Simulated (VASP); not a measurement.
# NaPt (P-6m2) in VASP: single point with r2SCAN

Aim: the single point of NaPt with r2SCAN.

Program: VASP 6.6.1. These are calculated values, not measurements. Logs are shortened: lines on timing, memory, paths and dates and some standing lists are left out, and cuts for length are marked.

### Step 1. The cell of the first run

The structure is hexagonal, space group P-6m2 (No. 187). The conventional cell has a = 2.811 Å, b = 2.811 Å, c = 4.827 Å, α = 90.00°, β = 90.00°, γ = 120.00°. Within 3.7 Å of Na (site symmetry -6m2) lie 6 Na at 2.81 Å and 6 Pt at 2.91 Å. Pt (site symmetry -6m2) has 6 Pt at 2.81 Å and 6 Na at 2.91 Å within 3.7 Å.

### Step 2. Single point, r2SCAN

Contents of POSCAR:

```
NaPt
1.0
    2.8107302186      0.0000000000      0.0000000000
   -1.4053651093      2.4341637725      0.0000000000
    0.0000000000      0.0000000000      4.8272102443
Na Pt
1 1
Direct
    0.6666666667      0.3333333333      0.5000000000
    0.3333333333      0.6666666667      0.0000000000
```

Contents of INCAR.step1:

```
  ALGO = Normal
  EDIFF = 1E-4
  ENCUT = 520
  GGA = PE
  ISMEAR = 0
  LASPH = T
  LCHARG = F
  LREAL = F
  LWAVE = T
  NBANDS = 16
  NELM = 60
  PREC = Accurate
  SIGMA = 0.1
```

Contents of INCAR.step2:

```
  ALGO = Normal
  EDIFF = 1E-6
  ENCUT = 520
  ISIF = 2
  ISMEAR = 0
  ISTART = 1
  LASPH = T
  LCHARG = T
  LELF = T
  LMIXTAU = T
  LREAL = F
  LVHAR = T
  LWAVE = F
  METAGGA = R2SCAN
  NBANDS = 16
  NELM = 60
  PREC = Accurate
  SIGMA = 0.1
```

Contents of KPOINTS:

```
k-points
0
Gamma
  24 24 12
```

Potentials or basis: VASP PAW PBE potentials, release 64 (Na_pv, Pt).

Run with:

```bash
cat potpaw_PBE.64/Na_pv/POTCAR potpaw_PBE.64/Pt/POTCAR > POTCAR
cp INCAR.step1 INCAR
mpirun -np 1 vasp_std > vasp.out
cp INCAR.step2 INCAR
mpirun -np 1 vasp_std > vasp.out
```

OUTCAR:

```text
EDIFF = 1E-6
   ENCUT = 520
   ISIF = 2
   ISMEAR = 0
   ISTART = 1
   LASPH = T
   LREAL = F
   METAGGA = R2SCAN
   NELM = 60
   PREC = Accurate

 ion  position               nearest neighbor table
   1  0.667  0.333  0.500-   2 2.91   2 2.91   2 2.91   2 2.91   2 2.91   2 2.91
   2  0.333  0.667  0.000-   1 2.91   1 2.91   1 2.91   1 2.91   1 2.91   1 2.91

  LATTYP: Found a hexagonal cell.
 ALAT       =     2.8107302186
 C/A-ratio  =     1.7174221177

  Lattice vectors:

 A1 = (   2.8107302186,   0.0000000000,   0.0000000000)
 A2 = (  -1.4053651093,   2.4341637725,   0.0000000000)
 A3 = (   0.0000000000,   0.0000000000,   4.8272102443)

Analysis of symmetry for initial positions (statically):
=====================================================================
 Subroutine PRICEL returns:
 Original cell was already a primitive cell.

 Routine SETGRP: Setting up the symmetry group for a
 hexagonal supercell.

 Subroutine GETGRP returns: Found 12 space group operations
 (whereof 12 operations were pure point group operations)
 out of a pool of 24 trial point group operations.

The static configuration has the point symmetry D_3h.

Analysis of symmetry for dynamics (positions and initial velocities):
=====================================================================
 Subroutine PRICEL returns:
 Original cell was already a primitive cell.

 Routine SETGRP: Setting up the symmetry group for a
 hexagonal supercell.

 Subroutine GETGRP returns: Found 12 space group operations
 (whereof 12 operations were pure point group operations)
 out of a pool of 24 trial point group operations.

The dynamic configuration has the point symmetry D_3h.

 Subroutine INISYM returns: Found 12 space group operations
 (whereof 12 operations are pure point group operations),
 and found     1 'primitive' translations

----------------------------------------------------------------------------------------

                                     Primitive cell

  volume of cell :      33.0267

  direct lattice vectors                    reciprocal lattice vectors
     2.810730219  0.000000000  0.000000000     0.355779432  0.205409351  0.000000000
    -1.405365109  2.434163772  0.000000000     0.000000000  0.410818701  0.000000000
     0.000000000  0.000000000  4.827210244     0.000000000  0.000000000  0.207158990

  length of vectors
     2.810730219  2.810730219  4.827210244     0.410818701  0.410818701  0.207158990

  position of ions in fractional coordinates (direct lattice)
     0.666666667  0.333333333  0.500000000
     0.333333333  0.666666667  0.000000000

  ion indices of the primitive-cell ions
   primitive index   ion index
                 1           1
                 2           2

----------------------------------------------------------------------------------------

 KPOINTS: k-points

Automatic generation of k-mesh.
 Grid dimensions read from file:
 generate k-points for:   24   24   12

 Generating k-lattice:

  Cartesian coordinates                     Fractional coordinates (reciprocal lattice)
     0.014824143  0.008558723  0.000000000     0.041666667 -0.000000000  0.000000000
     0.000000000  0.017117446  0.000000000     0.000000000  0.041666667  0.000000000
     0.000000000  0.000000000  0.017263249     0.000000000  0.000000000  0.083333333

  Length of vectors
     0.017117446  0.017117446  0.017263249

  Shift w.r.t. Gamma in fractional coordinates (k-lattice)
     0.000000000  0.000000000  0.000000000

 Subroutine IBZKPT returns following result:
 ===========================================

 Found    427 irreducible k-points:

 Following reciprocal coordinates:
            Coordinates               Weight
  0.000000  0.000000  0.000000      1.000000
  0.041667 -0.000000  0.000000      6.000000
  0.083333 -0.000000  0.000000      6.000000
  0.125000 -0.000000  0.000000      6.000000
  0.166667 -0.000000  0.000000      6.000000
  0.208333 -0.000000  0.000000      6.000000
[... 16 lines left out ...]
  0.416667  0.041667  0.000000     12.000000
  0.458333  0.041667  0.000000     12.000000
 [... further k-points ...]
   k-points           NKPTS =    427   k-points in BZ     NKDIM =    427   number of bands    NBANDS=     16
   number of dos      NEDOS =    301   number of ions     NIONS =      2
   total plane-waves  NPLWV =  20736
   dimension x,y,z NGX =    24 NGY =   24 NGZ =   36
   dimension x,y,z NGXF=    48 NGYF=   48 NGZF=   72
   ions per type =               1   1
   NGX,Y,Z   is equivalent  to a cutoff of  14.20, 14.20, 12.40 a.u.
   NGXF,Y,Z  is equivalent  to a cutoff of  28.39, 28.39, 24.80 a.u.
 SYSTEM =  unknown system
   PREC   = accura    normal or accurate (medium, high low for compatibility)
   ISTART =      1    job   : 0-new  1-cont  2-samecut
   ICHARG =      0    charge: 1-file 2-atom 10-const
   ISPIN  =      1    spin polarized calculation?
   LNONCOLLINEAR =      F non collinear calculations
   LSORBIT =      F    spin-orbit coupling
   LASPH  =      T    aspherical Exc in radial PAW
   ENCUT  =  520.0 eV  38.22 Ry    6.18 a.u.   5.23  5.23  8.98*2*pi/ulx,y,z
   NELM   =     60;   NELMIN=  2; NELMDL=  0     # of ELM steps
   EDIFF  = 0.1E-05   stopping-criterion for ELM
   LREAL  =      F    real-space projection
   EDIFFG = 0.1E-04   stopping-criterion for IOM
   NSW    =      0    number of steps for IOM
   IBRION =     -1    ionic relax: 0-MD 1-quasi-New 2-CG
   NFREE  =      0    steps in history (QN), initial steepest desc. (CG)
   ISIF   =      2    stress and relaxation
   ISYM   =      2    0-nonsym 1-usesym 2-fastsym
   POTIM  = 0.5000    time-step for ionic-motion
   TEBEG  =    0.0;   TEEND  =   0.0 temperature during run
   PSTRESS=    0.0 pullay stress
   NELECT =      17.0000    total number of electrons
   NUPDOWN=      -1.0000    fix difference up-down
   EMIN   =  10.00;   EMAX   =-10.00  energy-range for DOS
   EFERMI =   0.00;   METHOD = LEGACY
   ISMEAR =     0;   SIGMA  =   0.10  broadening in eV -4-tet -1-fermi 0-gaus
   EFERMI_NEDOS =   21; number of points for ismear=-14 and -15
   IALGO  =     38    algorithm
   IMIX   =      4    mixing-type and parameters
     AMIX     =   0.40;   BMIX     =  1.00
     AMIX_MAG =   1.60;   BMIX_MAG =  1.00
  volume/ion in A,a.u.               =      16.51       111.44
  Fermi-wavevector in a.u.,A,eV,Ry     =   1.312007  2.479333 23.420549  1.721362
  Thomas-Fermi vector in A             =   2.442429
   LORBIT       =      0    0 simple, 1 ext, 2 COOP (PROOUT), +10 PAW based schemes
   METAGGA = R2SCAN    functional components
   LHFCALC =     F    Hartree Fock is set to
   AEXX    =    0.0000 exact exchange contribution
   IVDW    =     0    specifies the selected vdW correction
   LEPSILON=     F    determine dielectric tensor
   LRPA    =     F    only Hartree local field effects (RPA)
 non-spin polarized calculation
 Gauss-broadening in eV      SIGMA  =   0.10
  energy-cutoff  :      520.00
  volume of cell :       33.03
 maximum number of plane-waves:       908
 NGX is ok and might be reduce to    24
   NGX = 11   NGY = 11   NGZ = 17

 number of electron      16.9999995 magnetization

 Free energy of the ion-electron system (eV)
  ---------------------------------------------------
  ext. energy  EPLUGINS =         0.00000000
  ---------------------------------------------------
  free energy    TOTEN  =       -55.54725982 eV

  energy without entropy =      -55.54341639  energy(sigma->0) =      -55.54533810

 E-fermi :   6.2810     XC(G=0): -11.7501

 val. band max:        6.2731487372   @ k =   0.2500   0.1250   0.4167
 cond. band min:       6.2855549579   @ k =   0.2083   0.1667   0.3333
 fundamental gap:      0.0124062207
 Fermi energy:         6.2809846601

 k-point     1 :       0.0000    0.0000    0.0000
  band No.  band energies     occupation
      1     -19.3096      2.00000
      2     -19.2932      2.00000
      3     -19.2930      2.00000
      4      -1.7020      2.00000
      5       1.7287      2.00000
      6       3.3252      2.00000
[... 8 lines left out ...]
     15      24.7324      0.00000
     16      26.4035      0.00000

 k-point     2 :       0.0417   -0.0000    0.0000
  band No.  band energies     occupation
      1     -19.3085      2.00000
      2     -19.2995      2.00000
      3     -19.2945      2.00000
      4      -1.6362      2.00000
      5       1.7589      2.00000
      6       3.2908      2.00000
[... 8 lines left out ...]
     15      24.7599      0.00000
     16      26.8480      0.00000

 k-point     3 :       0.0833   -0.0000    0.0000
  band No.  band energies     occupation
      1     -19.3183      2.00000
      2     -19.3052      2.00000
      3     -19.2984      2.00000
      4      -1.4415      2.00000
      5       1.8472      2.00000
      6       3.1955      2.00000
[... 8 lines left out ...]
     15      24.8142      0.00000
     16      26.9339      0.00000

 k-point     4 :       0.1250   -0.0000    0.0000
  band No.  band energies     occupation
      1     -19.3481      2.00000
      2     -19.3047      2.00000
      3     -19.3000      2.00000
      4      -1.1274      2.00000
      5       1.9839      2.00000
      6       3.0646      2.00000
[... 8 lines left out ...]
     15      24.7452      0.00000
     16      26.1100      0.00000

 k-point     5 :       0.1667   -0.0000    0.0000
  band No.  band energies     occupation
      1     -19.3866      2.00000
      2     -19.3128      2.00000
      3     -19.2932      2.00000
      4      -0.7133      2.00000
      5       2.1432      2.00000
      6       2.9508      2.00000
[... 8 lines left out ...]
     15      24.1904      0.00000
     16      25.7311      0.00000

 k-point     6 :       0.2083   -0.0000    0.0000
  band No.  band energies     occupation
      1     -19.4311      2.00000
      2     -19.3222      2.00000
      3     -19.2853      2.00000
      4      -0.2372      2.00000
      5       2.2639      2.00000
      6       2.9570      2.00000
[... 8 lines left out ...]
     15      23.2807      0.00000
     16      25.6327      0.00000

 k-point     7 :       0.2500   -0.0000    0.0000
  band No.  band energies     occupation
      1     -19.4785      2.00000
      2     -19.3323      2.00000
      3     -19.2768      2.00000
      4       0.2266      2.00000
      5       2.3284      2.00000
      6       3.0951      2.00000
[... 8 lines left out ...]
     15      22.4037      0.00000
     16      25.4539      0.00000

 k-point     8 :       0.2917   -0.0000    0.0000
  band No.  band energies     occupation
      1     -19.5254      2.00000
      2     -19.3424      2.00000
      3     -19.2683      2.00000
      4       0.5607      2.00000
      5       2.4686      2.00000
      6       2.7762      2.00000
[... 8 lines left out ...]
     15      21.5271      0.00000
     16      25.1725      0.00000

 k-point     9 :       0.3333   -0.0000    0.0000
  band No.  band energies     occupation
      1     -19.5687      2.00000
      2     -19.3518      2.00000
      3     -19.2604      2.00000
      4       0.6949      2.00000
      5       2.5094      2.00000
      6       2.7439      2.00000
[... 8 lines left out ...]
     15      21.0155      0.00000
     16      24.5281      0.00000
[... 172 lines left out ...]
 k-point    19 :       0.2500    0.0417    0.0000
  band No.  band energies     occupation
      1     -19.5030      2.00000
      2     -19.3401      2.00000
      3     -19.2720      2.00000
      4       0.4738      2.00000
      5       2.3894      2.00000
      6       2.9243      2.00000
[... 8 lines left out ...]
     15      22.5632      0.00000
     16      25.0892      0.00000

 k-point    20 :       0.2917    0.0417    0.0000
  band No.  band energies     occupation
      1     -19.5477      2.00000
      2     -19.3504      2.00000
      3     -19.2638      2.00000
      4       0.7112      2.00000
      5       2.5985      2.00000
      6       2.6381      2.00000
[... 8 lines left out ...]
     15      21.5363      0.00000
     16      24.7061      0.00000

 k-point    21 :       0.3333    0.0417    0.0000
  band No.  band energies     occupation
      1     -19.5873      2.00000
      2     -19.3595      2.00000
      3     -19.2564      2.00000
      4       0.7626      2.00000
      5       2.4045      2.00000
      6       2.9094      2.00000
[... 8 lines left out ...]
     15      20.6594      0.00000
     16      24.3341      0.00000

 k-point    22 :       0.3750    0.0417    0.0000
  band No.  band energies     occupation
      1     -19.6195      2.00000
      2     -19.3670      2.00000
      3     -19.2504      2.00000
      4       0.7261      2.00000
      5       2.2265      2.00000
      6       3.1966      2.00000
[... 8 lines left out ...]
     15      20.0611      0.00000
     16      24.0237      0.00000

 k-point    23 :       0.4167    0.0417    0.0000
  band No.  band energies     occupation
      1     -19.6421      2.00000
      2     -19.3722      2.00000
      3     -19.2461      2.00000
      4       0.6747      2.00000
      5       2.1067      2.00000
      6       3.4004      2.00000
[... 8 lines left out ...]
     15      19.6738      0.00000
     16      23.8039      0.00000

 k-point    24 :       0.4583    0.0417    0.0000
  band No.  band energies     occupation
      1     -19.6538      2.00000
      2     -19.3750      2.00000
      3     -19.2439      2.00000
      4       0.6426      2.00000
      5       2.0464      2.00000
      6       3.5048      2.00000
[... 8 lines left out ...]
     15      19.4758      0.00000
     16      23.6906      0.00000

 [... further k-points ...]

------------------------ aborting loop because EDIFF is reached ----------------------------------------

  FORCE on cell =-STRESS in cart. coord.  units (eV):
  Direction    XX          YY          ZZ          XY          YZ          ZX
  --------------------------------------------------------------------------------------
  -------------------------------------------------------------------------------------
  Total        0.0274436      0.0274436     -0.0223774     -0.0000000      0.0000000      0.0000000
  in kB        1.3313303      1.3313303     -1.0855630     -0.0000000      0.0000000      0.0000000
  external PRESSURE =       0.5256992 kB  Pullay stress =       0.0000000 kB

 VOLUME and BASIS-vectors are now :
 -----------------------------------------------------------------------------
  energy-cutoff  :      520.00
  volume of cell :       33.03
      direct lattice vectors                 reciprocal lattice vectors
     2.810730219  0.000000000  0.000000000     0.355779432  0.205409351  0.000000000
    -1.405365109  2.434163772  0.000000000     0.000000000  0.410818701  0.000000000
     0.000000000  0.000000000  4.827210244     0.000000000  0.000000000  0.207158990

 POSITION                                       TOTAL-FORCE (eV/Angst)
 -----------------------------------------------------------------------------------
      1.40537      0.81139      2.41361        -0.000000      0.000000      0.000000
     -0.00000      1.62278      0.00000         0.000000      0.000000      0.000000
 -----------------------------------------------------------------------------------
    total drift:                               -0.000007      0.000004      0.000000

  FREE ENERGIE OF THE ION-ELECTRON SYSTEM (eV)
  ---------------------------------------------------
  free  energy   TOTEN  =       -55.5472598180 eV

  energy  without entropy=      -55.5434163877  energy(sigma->0) =      -55.54533810
```

It took 5.8 min on 1 thread of Intel Xeon Platinum 8488C (Sapphire Rapids), shared host; peak memory 0.34 GiB.

Results:

| Item | Value |
| --- | --- |
| Free energy | -55.5473 eV |
| Pressure | 0.1 GPa |
| Band gap on the k mesh | zero (an odd number of electrons rules out a gap without spin polarisation) |

Stress tensor (GPa, compression positive):
```
 0.13  0.00  0.00
 0.00  0.13  0.00
 0.00  0.00 -0.11
```

Caveat: the PAW data sets were made with another functional, which shifts forces and pressure a little; spin-orbit coupling is left out, which moves the levels of the heavy elements.
